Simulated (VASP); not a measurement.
# Sr2TaGaO6: input slips in a band-gap run and what they do, part 2 of 2

Aim: see how common mistakes in a band-structure run show up, on Sr2TaGaO6. The starting structure is a measured crystal structure from the Crystallography Open Database. The atoms were first relaxed with LDA in that cell, in a run that isn't shown, and the relaxed structure is the one below.

VASP 6.6.1.

Results so far: reference 4.025 eV.

### 4. Bands with a k mesh far too coarse and no band path

Level of this step: LDA; plane waves and PAW (Ta_pv, Sr_sv, Ga_d, O) (VASP).

A slip made on purpose: a k mesh far too coarse and no band path. Against step 2 the input has a 1×1×1 mesh and no band path (also changed: NELM, NBANDS, NCORE and KPAR).

Contents of INCAR:

```
SYSTEM = Sr2TaGaO6
PREC = Accurate
ENCUT = 460
EDIFF = 1E-06
NELM = 60
ISMEAR = 0
SIGMA = 0.03
LREAL = .FALSE.
ALGO = Normal
GGA = CA
NBANDS = 50
LASPH = .TRUE.
LORBIT = 11
LWAVE = .FALSE.
LCHARG = .FALSE.
NCORE = 4
```

Contents of POSCAR:

```
Sr2TaGaO6
1.0
   -2.7876950000      2.7876950000      3.9474500000
    2.7876950000     -2.7876950000      3.9474500000
    2.7876950000      2.7876950000     -3.9474500000
Ta Sr Ga O
1 2 1 6
Direct
    0.5000000000      0.5000000000      0.0000000000
    0.2500000000      0.7500000000      0.5000000000
    0.7500000000      0.2500000000      0.5000000000
    0.0000000000      0.0000000000      0.0000000000
    0.7174355653      0.2185967443      0.9360323096
    0.7814032557      0.7174355653      0.4988388209
    0.2825644347      0.7814032557      0.0639676904
    0.2185967443      0.2825644347      0.5011611791
    0.7503241146      0.7503241146      0.0000000000
    0.2496758854      0.2496758854      0.0000000000
```

Contents of KPOINTS:

```
Automatic mesh
0
Gamma
1 1 1
0 0 0
```

Potentials, in the order of the species: Ta_pv, Sr_sv, Ga_d and O (LDA family, release 64).

Launch:

```sh
> mpirun -np 16 vasp_std
```

Log:

```text
[banner, memory and clock lines left out]
running   16 mpi-ranks, on    1 nodes
[...]
LDA part: xc-table for (Slater(with rela. corr.)+CA(PZ))
 , standard interpolation
|                                                                             |
|           W    W    AA    RRRRR   N    N  II  N    N   GGGG   !!!           |
|           W    W   A  A   R    R  NN   N  II  NN   N  G    G  !!!           |
|           W    W  A    A  R    R  N N  N  II  N N  N  G       !!!           |
|           W WW W  AAAAAA  RRRRR   N  N N  II  N  N N  G  GGG   !            |
|           WW  WW  A    A  R   R   N   NN  II  N   NN  G    G                |
|           W    W  A    A  R    R  N    N  II  N    N   GGGG   !!!           |
|                                                                             |
|     The number of bands has been changed from the values supplied in        |
|     The orbitals not found in the WAVECAR file will be initialized with     |
|     random numbers, which is usually adequate. For correlated               |
|     calculations, however, you should redo the groundstate calculation.     |
|     I found NBANDS = 50. Now, NBANDS = 52.                                  |
|                                                                             |

 POSCAR, INCAR and KPOINTS ok, starting setup
[...]
entering main loop
       N       E                     dE             d eps       ncg     rms          rms(c)
DAV:   1     0.804806330201E+03    0.80481E+03   -0.37102E+04   120   0.173E+03
DAV:   2     0.229096712162E+02   -0.78190E+03   -0.71742E+03   120   0.533E+02
DAV:   3    -0.857315323020E+02   -0.10864E+03   -0.10589E+03   140   0.158E+02
DAV:   4    -0.907588287601E+02   -0.50273E+01   -0.50072E+01   128   0.370E+01
[...]
DAV:  12    -0.752184341026E+02   -0.38199E-05   -0.98537E-05   160   0.582E-02    0.282E-02
DAV:  13    -0.752184328471E+02    0.12555E-05   -0.23348E-05   144   0.306E-02    0.765E-03
DAV:  14    -0.752184327799E+02    0.67173E-07   -0.60366E-06   144   0.173E-02
   1 F= -.75218433E+02 E0= -.75218433E+02  d E =-.147674E-27
```

The job ended after 1.6 s (16 MPI ranks of Intel Xeon 6975P-C (Granite Rapids), shared host; peak memory 1.8 GiB; 14 s of CPU time).

Parts of OUTCAR (step 4):

```text
  Total        6.3408692      6.3408692      4.5412667     -0.0000000     -0.0000000      0.0000000
  in kB       82.7927366     82.7927366     59.2953246     -0.0000000     -0.0000000      0.0000000
  external PRESSURE =      74.9602659 kB  Pullay stress =       0.0000000 kB

 POSITION                                       TOTAL-FORCE (eV/Angst)
 -----------------------------------------------------------------------------------
      0.00000      0.00000      3.94745        -0.000000     -0.000000     -0.000000
      2.78770     -0.00000      1.97372        -0.000000     -0.000000     -0.000000
     -0.00000      2.78770      1.97372        -0.000000     -0.000000      0.000000
      0.00000      0.00000      0.00000        -0.000000     -0.000000     -0.000000
      1.21876      3.99998      0.00000        -0.876690     -2.002459     -0.000000
      1.21229      1.56893      3.94745        -2.002459      0.876690      0.000000
      1.56893     -1.21229      3.94745         0.876690      2.002459      0.000000
      1.57541      1.21876     -0.00000         2.002459     -0.876690     -0.000000
      0.00000      0.00000      5.92373        -0.000000      0.000000     -0.892886
      0.00000      0.00000      1.97117        -0.000000      0.000000      0.892886
 -----------------------------------------------------------------------------------
    total drift:                               -0.000000     -0.000000      0.000000

  FREE ENERGIE OF THE ION-ELECTRON SYSTEM (eV)
  ---------------------------------------------------
  free  energy   TOTEN  =       -75.2184327799 eV

  energy  without entropy=      -75.2184327799  energy(sigma->0) =      -75.21843278

[... 1 part as in an earlier step ...]

[... 2 further parts left out ...]
[key lines of the parts left out:]
E-fermi :   3.8505
```

With a k mesh far too coarse and no band path the gap is 3.644 eV, -0.381 eV from the reference, read on the mesh alone.

### 5. Bands with no empty bands

A slip made on purpose: no empty bands. Against step 2 the input has NBANDS = 40 and no band path (also changed: NELM).

INCAR, as its differences from that of step 4:

```diff
@@ -10,3 +10,3 @@
 GGA = CA
-NBANDS = 50
+NBANDS = 40
 LASPH = .TRUE.
@@ -15,2 +15,2 @@
 LCHARG = .FALSE.
-NCORE = 4
+KPAR = 16
```

POSCAR is that of step 4.

Contents of KPOINTS:

```
Automatic mesh
0
Gamma
6 6 6
0 0 0
```

Launch:

```sh
> mpirun -np 16 vasp_std
```

Log:

```text
[banner, memory and clock lines left out]
running   16 mpi-ranks, on    1 nodes
[...]
[... a notice as in an earlier step ...]

 LDA part: xc-table for (Slater(with rela. corr.)+CA(PZ))
 , standard interpolation
 POSCAR, INCAR and KPOINTS ok, starting setup
[...]
entering main loop
       N       E                     dE             d eps       ncg     rms          rms(c)
DAV:   1     0.981963295421E+03    0.98196E+03   -0.39392E+04  3144   0.230E+03
DAV:   2     0.463900296281E+02   -0.93557E+03   -0.93557E+03  3448   0.646E+02
DAV:   3    -0.902571326110E+02   -0.13665E+03   -0.13665E+03  3888   0.195E+02
DAV:   4    -0.955323384307E+02   -0.52752E+01   -0.52752E+01  3304   0.424E+01
[...]
DAV:  12    -0.835836668463E+02    0.64455E-05   -0.23908E-04  3416   0.808E-02    0.253E-02
DAV:  13    -0.835836655410E+02    0.13053E-05   -0.19372E-05  4168   0.324E-02    0.129E-02
DAV:  14    -0.835836649151E+02    0.62596E-06   -0.69378E-06  2504   0.149E-02
[...]
|           W    W   A  A   R    R  NN   N  II  NN   N  G    G  !!!           |
|           W    W  A    A  R    R  N N  N  II  N N  N  G       !!!           |
|           W WW W  AAAAAA  RRRRR   N  N N  II  N  N N  G  GGG   !            |
|           WW  WW  A    A  R   R   N   NN  II  N   NN  G    G                |
|           W    W  A    A  R    R  N    N  II  N    N   GGGG   !!!           |
|                                                                             |
|     Your highest band is occupied at some k-points! Unless you are          |
|     performing a calculation for an insulator or semiconductor, without     |
|     unoccupied bands, you have included TOO FEW BANDS!! Please increase     |
|     the parameter NBANDS in file INCAR to ensure that the highest band      |
|     is unoccupied at all k-points. It is always recommended to include      |
|     a few unoccupied bands to accelerate the convergence of                 |
|     molecular-dynamics runs (even for insulators or semiconductors),        |
|     since the presence of unoccupied bands improves wavefunction            |
|     prediction and helps to suppress 'band-crossings'.                      |
|                                                                             |

   1 F= -.83583665E+02 E0= -.83583665E+02  d E =-.433717E-26
```

Run time: 13 s. Hardware: 16 MPI ranks; peak memory 5.1 GiB.

Parts of OUTCAR (step 5):

```text
  Total       -5.0742301     -5.0742301     -4.0743030      0.0000000     -0.0000000      0.0000000
  in kB      -66.2542281    -66.2542281    -53.1981788      0.0000002     -0.0000000      0.0000000
  external PRESSURE =     -61.9022117 kB  Pullay stress =       0.0000000 kB

 POSITION                                       TOTAL-FORCE (eV/Angst)
 -----------------------------------------------------------------------------------
      0.00000      0.00000      3.94745         0.000000      0.000000      0.000000
      2.78770     -0.00000      1.97372         0.000000      0.000000      0.000000
     -0.00000      2.78770      1.97372         0.000000      0.000000     -0.000000
      0.00000      0.00000      0.00000         0.000000      0.000000      0.000000
      1.21876      3.99998      0.00000        -0.000276      0.000300     -0.000000
      1.21229      1.56893      3.94745         0.000300      0.000276      0.000000
      1.56893     -1.21229      3.94745         0.000276     -0.000300      0.000000
      1.57541      1.21876     -0.00000        -0.000300     -0.000276     -0.000000
      0.00000      0.00000      5.92373        -0.000000     -0.000000     -0.003573
      0.00000      0.00000      1.97117        -0.000000     -0.000000      0.003573
 -----------------------------------------------------------------------------------
    total drift:                               -0.000000     -0.000000      0.000000

  FREE ENERGIE OF THE ION-ELECTRON SYSTEM (eV)
  ---------------------------------------------------
  free  energy   TOTEN  =       -83.5836649151 eV

  energy  without entropy=      -83.5836649151  energy(sigma->0) =      -83.58366492

[... 1 part as in an earlier step ...]

[... 2 further parts left out ...]
[key lines of the parts left out:]
E-fermi :   3.0920
```

The run converges, yet it holds no empty band, so no gap can be read from it.

### 6. Bands with too few electronic steps

A slip made on purpose: too few electronic steps. Against step 2 the input has NELM = 4.

INCAR, as its differences from that of step 5:

```diff
@@ -4,3 +4,3 @@
 EDIFF = 1E-06
-NELM = 60
+NELM = 4
 ISMEAR = 0
@@ -10,3 +10,3 @@
 GGA = CA
-NBANDS = 40
+NBANDS = 64
 LASPH = .TRUE.
```

POSCAR is that of step 5.

KPOINTS is that of step 5.

Contents of KPOINTS_OPT:

```
Line mode
8
Line-mode
Reciprocal
  0.00000000   0.00000000   0.00000000 GAMMA
  0.00000000   0.00000000   0.50000000 X

  0.00000000   0.00000000   0.50000000 X
 -0.24936026   0.24936026   0.50000000 Y

 -0.24936026   0.24936026   0.50000000 Y
 -0.37468013   0.37468013   0.37468013 S

 -0.37468013   0.37468013   0.37468013 S
  0.00000000   0.00000000   0.00000000 GAMMA

  0.00000000   0.00000000   0.00000000 GAMMA
  0.50000000   0.50000000  -0.50000000 Z

  0.50000000   0.50000000  -0.50000000 Z
  0.37468013   0.62531987  -0.37468013 S1

  0.37468013   0.62531987  -0.37468013 S1
  0.00000000   0.50000000   0.00000000 N

  0.00000000   0.50000000   0.00000000 N
  0.25000000   0.25000000   0.25000000 P

  0.25000000   0.25000000   0.25000000 P
  0.50000000   0.50000000  -0.24936026 Y1

  0.50000000   0.50000000  -0.24936026 Y1
  0.50000000   0.50000000  -0.50000000 Z

  0.00000000   0.00000000   0.50000000 X
  0.25000000   0.25000000   0.25000000 P
```

Launch:

```sh
> mpirun -np 16 vasp_std
```

Log:

```text
[... set-up lines as in an earlier step ...]
 entering main loop
       N       E                     dE             d eps       ncg     rms          rms(c)
[... 4 cycles as in an earlier step ...]
 -----------------------------------------------------------------------------
|                                                                             |
|           W    W    AA    RRRRR   N    N  II  N    N   GGGG   !!!           |
|           W    W   A  A   R    R  NN   N  II  NN   N  G    G  !!!           |
|           W    W  A    A  R    R  N N  N  II  N N  N  G       !!!           |
|           W WW W  AAAAAA  RRRRR   N  N N  II  N  N N  G  GGG   !            |
|           WW  WW  A    A  R   R   N   NN  II  N   NN  G    G                |
|           W    W  A    A  R    R  N    N  II  N    N   GGGG   !!!           |
|                                                                             |
|     The electronic self-consistency was not achieved in the given           |
|     number of steps (NELM). The forces and other quantities evaluated       |
|     might not be reliable so examine the results carefully. If you find     |
|     spurious results, we suggest increasing NELM, if you were close to      |
|     convergence or switching to a different ALGO or adjusting the           |
|     density mixing parameters otherwise.                                    |
|                                                                             |
 -----------------------------------------------------------------------------

   1 F= -.95649769E+02 E0= -.95649769E+02  d E =-.328724E-15
 Start KPOINTS_OPT (optional k-point list driver)
k-point batch [1-36\88]
       N       E                     dE             ncg
DAV:   1     0.504918083946E+04   -0.44118E+05     5336
DAV:   2    -0.204140314465E+05   -0.25463E+05     4976
DAV:   3    -0.237491968282E+05   -0.33352E+04     5792
DAV:   4    -0.239191932538E+05   -0.17000E+03     6352
[...]
k-point batch [73-88\88]
       N       E                     dE             ncg
DAV:   1     0.403410852174E+05   -0.29741E+05     2424
DAV:   2     0.290041128409E+05   -0.11337E+05     2232
DAV:   3     0.274804083993E+05   -0.15237E+04     2600
DAV:   4     0.273957314030E+05   -0.84677E+02     2968
```

The job ended after 20 s (16 MPI ranks; peak memory 7.5 GiB).

OUTCAR, selected parts (step 6):

```text
  Total       91.2160499     91.2160499     88.9196175      0.0000000     -0.0000000      0.0000000
  in kB     1191.0080651   1191.0080651   1161.0235445      0.0000000     -0.0000000      0.0000000
  external PRESSURE =    1181.0132249 kB  Pullay stress =       0.0000000 kB

 POSITION                                       TOTAL-FORCE (eV/Angst)
 -----------------------------------------------------------------------------------
      0.00000      0.00000      3.94745        -0.000000     -0.000000      0.000000
      2.78770     -0.00000      1.97372        -0.000000     -0.000000      0.000000
     -0.00000      2.78770      1.97372        -0.000000     -0.000000      0.000000
      0.00000      0.00000      0.00000        -0.000000     -0.000000      0.000000
      1.21876      3.99998      0.00000        -1.205553      0.720182     -0.000000
      1.21229      1.56893      3.94745         0.720182      1.205553      0.000000
      1.56893     -1.21229      3.94745         1.205553     -0.720182      0.000000
      1.57541      1.21876     -0.00000        -0.720182     -1.205553      0.000000
      0.00000      0.00000      5.92373        -0.000000      0.000000      1.428924
      0.00000      0.00000      1.97117        -0.000000     -0.000000     -1.428924
 -----------------------------------------------------------------------------------
    total drift:                                0.000000     -0.000000      0.000000

  FREE ENERGIE OF THE ION-ELECTRON SYSTEM (eV)
  ---------------------------------------------------
  free  energy   TOTEN  =       -95.6497693602 eV

  energy  without entropy=      -95.6497693602  energy(sigma->0) =      -95.64976936

[... 2 parts as in an earlier step ...]

[... 1 further part left out ...]
[key lines of the parts left out:]
E-fermi :   0.2470
```

The electronic loop didn't reach EDIFF within its 4 cycles (NELM).

### 7. The runs compared

```
                                        run            ended  gap (eV)  change (eV)  core minutes
                                  reference        converged     4.025            -          12.0
a hybrid's name typed into the meta-GGA tag  stopped by VASP         -            -          2.03
   a k mesh far too coarse and no band path        converged     3.644       -0.381         0.427
                             no empty bands        converged         -            -          3.52
                   too few electronic steps    not converged         -            -          5.23
```

Core minutes are wall time times ranks of the run shown, on a shared host.

### 8. Summary of results

```
reference gap                                        : 4.025 eV
gap with a k mesh far too coarse and no band path    : 3.644 eV
run with a hybrid's name typed into the meta-GGA tag : stopped by VASP
run with no empty bands                              : converged
run with too few electronic steps                    : not converged
```

What this shows: VASP stopped by itself in the run with a hybrid's name typed into the meta-GGA tag. The run with too few electronic steps didn't converge. The run without empty bands converged, and still can't show a gap. Finished, but with signs in the output that stand out against the reference: a k mesh far too coarse and no band path, with the gap changed by -0.38 eV (signs: a stress that differs by up to 14.9 GPa and forces of up to 2.19 eV/Å). Further runs on this material are not shown.

[Lines on the potential files, build, host, timing and source positions are cut from VASP's logs without a mark.]

[Logs are printed without paths, hosts, clocks, repeated set-up lines and the standing remarks that a program may print on its own settings, such as how far it seeks lower states.]

[Hosts, paths, dates, database ids (printed as entryN), source tags and the programs' standing remarks are cut or masked in the printed files.]
